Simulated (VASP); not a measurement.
# GaAsO4 (P3_121) in VASP: electric field gradients with r2SCAN

Aim: the electric field gradients of GaAsO4 with r2SCAN.

All numbers are computed with VASP 6.6.1; they aren't measurements. Logs are shortened: lines on timing, memory, paths and dates and some standing lists are left out, and cuts for length are marked.

### Step 1. The cell of the first run

Symmetry: P3_121, No. 152, trigonal system. The conventional cell has a = 5.007 Å, b = 5.007 Å, c = 11.391 Å, α = 90.00°, β = 90.00°, γ = 120.00°. Within 2.4 Å of Ga (site symmetry 2) lie 4 O at 1.85 Å. Within 2.3 Å of As (site symmetry 2) lie 4 O at 1.70 to 1.71 Å. O (site symmetry 1) has 1 As at 1.71 Å and 1 Ga at 1.85 Å within 2.3 Å. Within 2.3 Å of O (site symmetry 1) lie 1 As at 1.70 Å and 1 Ga at 1.85 Å.

### Step 2. Electric field gradients, r2SCAN

Contents of POSCAR:

```
GaAsO4
1.0
    5.0070000000      0.0000000000      0.0000000000
   -2.5035000000      4.3361891967      0.0000000000
    0.0000000000      0.0000000000     11.3910000000
Ga As O
3 3 12
Direct
    0.4475369043      0.0000000000      0.3333333333
    0.0000000000      0.4475369043      0.6666666667
    0.5524630957      0.5524630957      0.0000000000
    0.4459884298      0.0000000000      0.8333333333
    0.0000000000      0.4459884298      0.1666666667
    0.5540115702      0.5540115702      0.5000000000
    0.3928537527      0.3219856949      0.3806559771
    0.6780143051      0.0708680578      0.7139893104
    0.9291319422      0.6071462473      0.0473226437
    0.3219856949      0.3928537527      0.6193440229
    0.0708680578      0.6780143051      0.2860106896
    0.6071462473      0.9291319422      0.9526773563
    0.3916493052      0.2992253090      0.8696399438
    0.7007746910      0.0924239963      0.2029732771
    0.9075760037      0.6083506948      0.5363066104
    0.2992253090      0.3916493052      0.1303600562
    0.0924239963      0.7007746910      0.7970267229
    0.6083506948      0.9075760037      0.4636933896
```

Contents of INCAR.step1:

```
SYSTEM = GaAsO4
PREC = Accurate
ENCUT = 520
ISMEAR = -1
SIGMA = 0.02
LREAL = Auto
LASPH = .TRUE.
NELM = 100
NBANDS = 78
GGA = PE
ALGO = Normal
EDIFF = 1E-4
LWAVE = .TRUE.
LCHARG = .FALSE.
```

Contents of INCAR.step2:

```
SYSTEM = GaAsO4
PREC = Accurate
ENCUT = 520
EDIFF = 1E-8
ISMEAR = -1
SIGMA = 0.02
LREAL = Auto
LASPH = .TRUE.
NELM = 100
ALGO = Normal
ISIF = 2
LWAVE = .FALSE.
LCHARG = .FALSE.
METAGGA = R2SCAN
LMIXTAU = .TRUE.
LEFG = .TRUE.
NBANDS = 78
ISTART = 1
```

Contents of KPOINTS:

```
regular mesh
0
G
  5 5 2
  0 0 0
```

Potentials or basis: VASP PAW PBE potentials, release 64 (Ga_d, As, O).

Launch:

```
$ cat potpaw_PBE.64/Ga_d/POTCAR potpaw_PBE.64/As/POTCAR potpaw_PBE.64/O/POTCAR > POTCAR
$ cp INCAR.step1 INCAR
$ mpirun -np 1 vasp_std > vasp.out
$ cp INCAR.step2 INCAR
$ mpirun -np 1 vasp_std > vasp.out
```

OUTCAR:

```text
SYSTEM = GaAsO4
   PREC = Accurate
   ENCUT = 520
   EDIFF = 1E-8
   ISMEAR = -1
   LREAL = Auto
   LASPH = .TRUE.
   NELM = 100
   ISIF = 2
   METAGGA = R2SCAN
   ISTART = 1

 ion  position               nearest neighbor table
   1  0.448  0.000  0.333-  11 1.85   7 1.85  14 1.85  18 1.85
   2  0.000  0.448  0.667-   8 1.85  10 1.85  17 1.85  15 1.85
   3  0.552  0.552  0.000-  12 1.85   9 1.85  13 1.85  16 1.85
   4  0.446  0.000  0.833-  17 1.70  13 1.70   8 1.71  12 1.71
   5  0.000  0.446  0.167-  14 1.70  16 1.70  11 1.71   9 1.71
   6  0.554  0.554  0.500-  18 1.70  15 1.70   7 1.71  10 1.71
   7  0.393  0.322  0.381-   6 1.71   1 1.85
   8  0.678  0.071  0.714-   4 1.71   2 1.85
   9  0.929  0.607  0.047-   5 1.71   3 1.85
  10  0.322  0.393  0.619-   6 1.71   2 1.85
  11  0.071  0.678  0.286-   5 1.71   1 1.85
  12  0.607  0.929  0.953-   4 1.71   3 1.85
  13  0.392  0.299  0.870-   4 1.70   3 1.85
  14  0.701  0.092  0.203-   5 1.70   1 1.85
  15  0.908  0.608  0.536-   6 1.70   2 1.85
  16  0.299  0.392  0.130-   5 1.70   3 1.85
  17  0.092  0.701  0.797-   4 1.70   2 1.85
  18  0.608  0.908  0.464-   6 1.70   1 1.85

  LATTYP: Found a hexagonal cell.
 ALAT       =     5.0070000000
 C/A-ratio  =     2.2750149790

  Lattice vectors:

 A1 = (   5.0070000000,   0.0000000000,   0.0000000000)
 A2 = (  -2.5035000000,   4.3361891967,   0.0000000000)
 A3 = (   0.0000000000,   0.0000000000,  11.3910000000)

Analysis of symmetry for initial positions (statically):
=====================================================================
 Subroutine PRICEL returns:
 Original cell was already a primitive cell.

 Routine SETGRP: Setting up the symmetry group for a
 hexagonal supercell.

 Subroutine GETGRP returns: Found  6 space group operations
 (whereof  2 operations were pure point group operations)
 out of a pool of 24 trial point group operations.

The static configuration has the point symmetry C_2 .
 The point group associated with its full space group is D_3 .

Analysis of symmetry for dynamics (positions and initial velocities):
[... 963 lines left out ...]
 [bands above 75 left out]

------------------------ aborting loop because EDIFF is reached ----------------------------------------

  FORCE on cell =-STRESS in cart. coord.  units (eV):
  Direction    XX          YY          ZZ          XY          YZ          ZX
  --------------------------------------------------------------------------------------
  -------------------------------------------------------------------------------------
  Total       -4.0139816     -4.0139816     -2.9793415      0.0000000     -0.0000000      0.0000000
  in kB      -26.0038885    -26.0038885    -19.3011504      0.0000000     -0.0000000      0.0000000
  external PRESSURE =     -23.7696424 kB  Pullay stress =       0.0000000 kB

 VOLUME and BASIS-vectors are now :
 -----------------------------------------------------------------------------
  energy-cutoff  :      520.00
  volume of cell :      247.31
      direct lattice vectors                 reciprocal lattice vectors
     5.007000000  0.000000000  0.000000000     0.199720391  0.115308622  0.000000000
    -2.503500000  4.336189197  0.000000000     0.000000000  0.230617244  0.000000000
     0.000000000  0.000000000 11.391000000     0.000000000  0.000000000  0.087788605

 POSITION                                       TOTAL-FORCE (eV/Angst)
 -----------------------------------------------------------------------------------
      2.24082      0.00000      3.79700        -0.042433      0.000000     -0.000000
     -1.12041      1.94060      7.59400         0.021217     -0.036748     -0.000000
      1.38309      2.39558      0.00000         0.021217      0.036748     -0.000000
      2.23306      0.00000      9.49250        -0.036904     -0.000000     -0.000000
     -1.11653      1.93389      1.89850         0.018452     -0.031960     -0.000000
      1.38697      2.40230      5.69550         0.018452      0.031960     -0.000000
[... 10 lines left out ...]
     -1.29162      3.03869      9.07893         0.277625      0.138460     -0.099198
      0.77390      3.93542      5.28193        -0.018903     -0.309660     -0.099198
 -----------------------------------------------------------------------------------
    total drift:                                0.000281      0.000488      0.000001

  FREE ENERGIE OF THE ION-ELECTRON SYSTEM (eV)
  ---------------------------------------------------
  free  energy   TOTEN  =      -179.5488944330 eV

  energy  without entropy=     -179.5488944330  energy(sigma->0) =     -179.54889443

 Electric field gradients (V/A^2)
---------------------------------------------------------------------
 ion       V_xx      V_yy      V_zz      V_xy      V_xz      V_yz
---------------------------------------------------------------------
   1      13.929    -0.425   -13.504    -0.003     0.000    -8.457
   2       3.166    10.338   -13.504    -6.217     7.324     4.228
   3       3.166    10.338   -13.505     6.211    -7.324     4.228
   4       5.714    -2.456    -3.258     0.000     0.000    -6.633
   5      -0.414     3.672    -3.258    -3.538     5.744     3.316
   6      -0.414     3.672    -3.258     3.538    -5.744     3.316
[... 10 lines left out ...]
  17     -13.499    39.659   -26.160    92.021    15.896    77.669
  18     -53.324    79.483   -26.159   -69.027    59.316   -52.601
---------------------------------------------------------------------

 Electric field gradients after diagonalization (V/A^2)
 (convention: |V_zz| > |V_xx| > |V_yy|)
----------------------------------------------------------------------
 ion       V_xx      V_yy      V_zz     asymmetry (V_yy - V_xx)/ V_zz
----------------------------------------------------------------------
   1      13.929     3.725   -17.655       0.578
   2      13.929     3.725   -17.655       0.578
   3      13.925     3.730   -17.654       0.577
   4       5.714     3.788    -9.502       0.203
   5       5.714     3.788    -9.502       0.203
   6       5.714     3.788    -9.502       0.203
[... 10 lines left out ...]
  17    -104.130   -36.481   140.611       0.481
  18    -104.130   -36.480   140.610       0.481
----------------------------------------------------------------------

           NMR quadrupolar parameters

 Cq : quadrupolar parameter    Cq=e*Q*V_zz/h
 eta: asymmetry parameters     (V_yy - V_xx)/ V_zz
 Q  : nuclear electric quadrupole moment in mb (millibarn)
----------------------------------------------------------------------
 ion       Cq(MHz)       eta       Q (mb)
----------------------------------------------------------------------
   1      -0.043       0.578       1.000
   2      -0.043       0.578       1.000
   3      -0.043       0.577       1.000
   4      -0.023       0.203       1.000
   5      -0.023       0.203       1.000
   6      -0.023       0.203       1.000
[... 10 lines left out ...]
  17       0.340       0.481       1.000
  18       0.340       0.481       1.000
----------------------------------------------------------------------
```

OUTCAR.step1:

```text
SYSTEM = GaAsO4
   PREC = Accurate
   ENCUT = 520
   ISMEAR = -1
   LREAL = Auto
   LASPH = .TRUE.
[... 1041 lines left out ...]
      1.38697      2.40230      5.69550        -0.013145     -0.022768     -0.000000
[... 10 lines left out ...]
     -1.29162      3.03869      9.07893        -0.211308     -0.253105     -0.071584
      0.77390      3.93542      5.28193        -0.113541      0.309551     -0.071584
 -----------------------------------------------------------------------------------
    total drift:                                0.000004      0.000008     -0.000000

  FREE ENERGIE OF THE ION-ELECTRON SYSTEM (eV)
  ---------------------------------------------------
  free  energy   TOTEN  =      -108.4115684420 eV

  energy  without entropy=     -108.4115684420  energy(sigma->0) =     -108.41156844
```

OSZICAR.step1:

```text
N       E                     dE             d eps       ncg     rms          rms(c)
DAV:   1     0.182922544725E+04    0.18292E+04   -0.56553E+04  1884   0.215E+03
DAV:   2     0.258357442149E+03   -0.15709E+04   -0.14547E+04  1816   0.692E+02
DAV:   3    -0.963600551327E+02   -0.35472E+03   -0.34474E+03  1826   0.241E+02
DAV:   4    -0.125890316001E+03   -0.29530E+02   -0.29178E+02  2146   0.769E+01
DAV:   5    -0.126826080640E+03   -0.93576E+00   -0.93108E+00  2024   0.132E+01    0.279E+01
DAV:   6    -0.108171867793E+03    0.18654E+02   -0.71460E+01  2648   0.541E+01    0.104E+01
DAV:   7    -0.108521906592E+03   -0.35004E+00   -0.69464E+00  1816   0.992E+00    0.531E+00
DAV:   8    -0.108423514093E+03    0.98392E-01   -0.58468E-01  2440   0.395E+00    0.163E+00
DAV:   9    -0.108408522054E+03    0.14992E-01   -0.11166E-01  2600   0.273E+00    0.199E-01
DAV:  10    -0.108410772426E+03   -0.22504E-02   -0.14080E-02  1876   0.746E-01    0.101E-01
DAV:  11    -0.108411499096E+03   -0.72667E-03   -0.16107E-03  2192   0.237E-01    0.340E-02
DAV:  12    -0.108411568442E+03   -0.69346E-04   -0.14158E-04  1156   0.657E-02
   1 F= -.10841157E+03 E0= -.10841157E+03  d E =-.302672E-11
```

Run time: 30 min. Hardware: 1 thread of AMD EPYC 7R13 (Zen 3), shared host; peak memory 0.45 GiB.

Results:

```yaml
Free_energy: -179.5489 eV
Pressure: -2.4 GPa
Largest_force: 0.351 eV/Å
Band_gap_on_the_k_mesh: 3.83 eV (least direct gap 3.89 eV)
Largest_electric_field_gradient_by_atom: Ga -17.7; As -9.5; O +139.9, +140.6 (each value once) V/Å²
```

Forces on the atoms (eV/Å):
```
Ga  -0.042  0.000  0.000
Ga   0.021 -0.037  0.000
Ga   0.021  0.037  0.000
As  -0.037  0.000  0.000
As   0.018 -0.032  0.000
As   0.018  0.032  0.000
O    0.210  0.084  0.269
O   -0.177  0.140  0.269
O   -0.032 -0.223  0.269
O   -0.032  0.223 -0.269
O    0.210 -0.084 -0.269
O   -0.177 -0.140 -0.269
O    0.278 -0.138  0.099
O   -0.019  0.310  0.099
O   -0.259 -0.171  0.099
O   -0.259  0.171 -0.099
O    0.278  0.138 -0.099
O   -0.019 -0.310 -0.099
```

Stress tensor (GPa, compression positive):
```
-2.60  0.00  0.00
 0.00 -2.60  0.00
 0.00  0.00 -1.93
```

Levels at points of the mesh, in eV from the valence-band top:
```tsv
k point	band 60	band 61	band 62	band 63	band 64	band 65	band 66	band 67
(0.00, 0.00, 0.00)	-0.37	-0.18	-0.06	-0.06	3.83	5.70	5.70	7.94
(0.00, 0.00, 0.50)	-0.19	-0.15	-0.15	-0.11	4.47	4.47	6.52	7.41
```

Electric field gradients, principal values (V/Å²):
```csv
atom,least,middle,greatest (by size)
1 Ga,3.725,13.929,-17.655
2 Ga,3.725,13.929,-17.655
3 Ga,3.730,13.925,-17.654
4 As,3.788,5.714,-9.502
5 As,3.788,5.714,-9.502
6 As,3.788,5.714,-9.502
7 O,-30.687,-109.246,139.933
8 O,-30.686,-109.246,139.933
9 O,-30.686,-109.247,139.933
10 O,-30.687,-109.246,139.933
11 O,-30.686,-109.246,139.933
12 O,-30.686,-109.247,139.933
13 O,-36.481,-104.129,140.610
14 O,-36.481,-104.130,140.611
15 O,-36.480,-104.130,140.610
16 O,-36.481,-104.129,140.610
17 O,-36.481,-104.130,140.611
18 O,-36.480,-104.130,140.610
```

Caveat: without QUAD_EFG the Cq values of the log hold for a quadrupole moment of 1 mb, not for the nuclei; the PAW data sets were made with another functional, which shifts forces and pressure a little. A k mesh can miss the band edges.
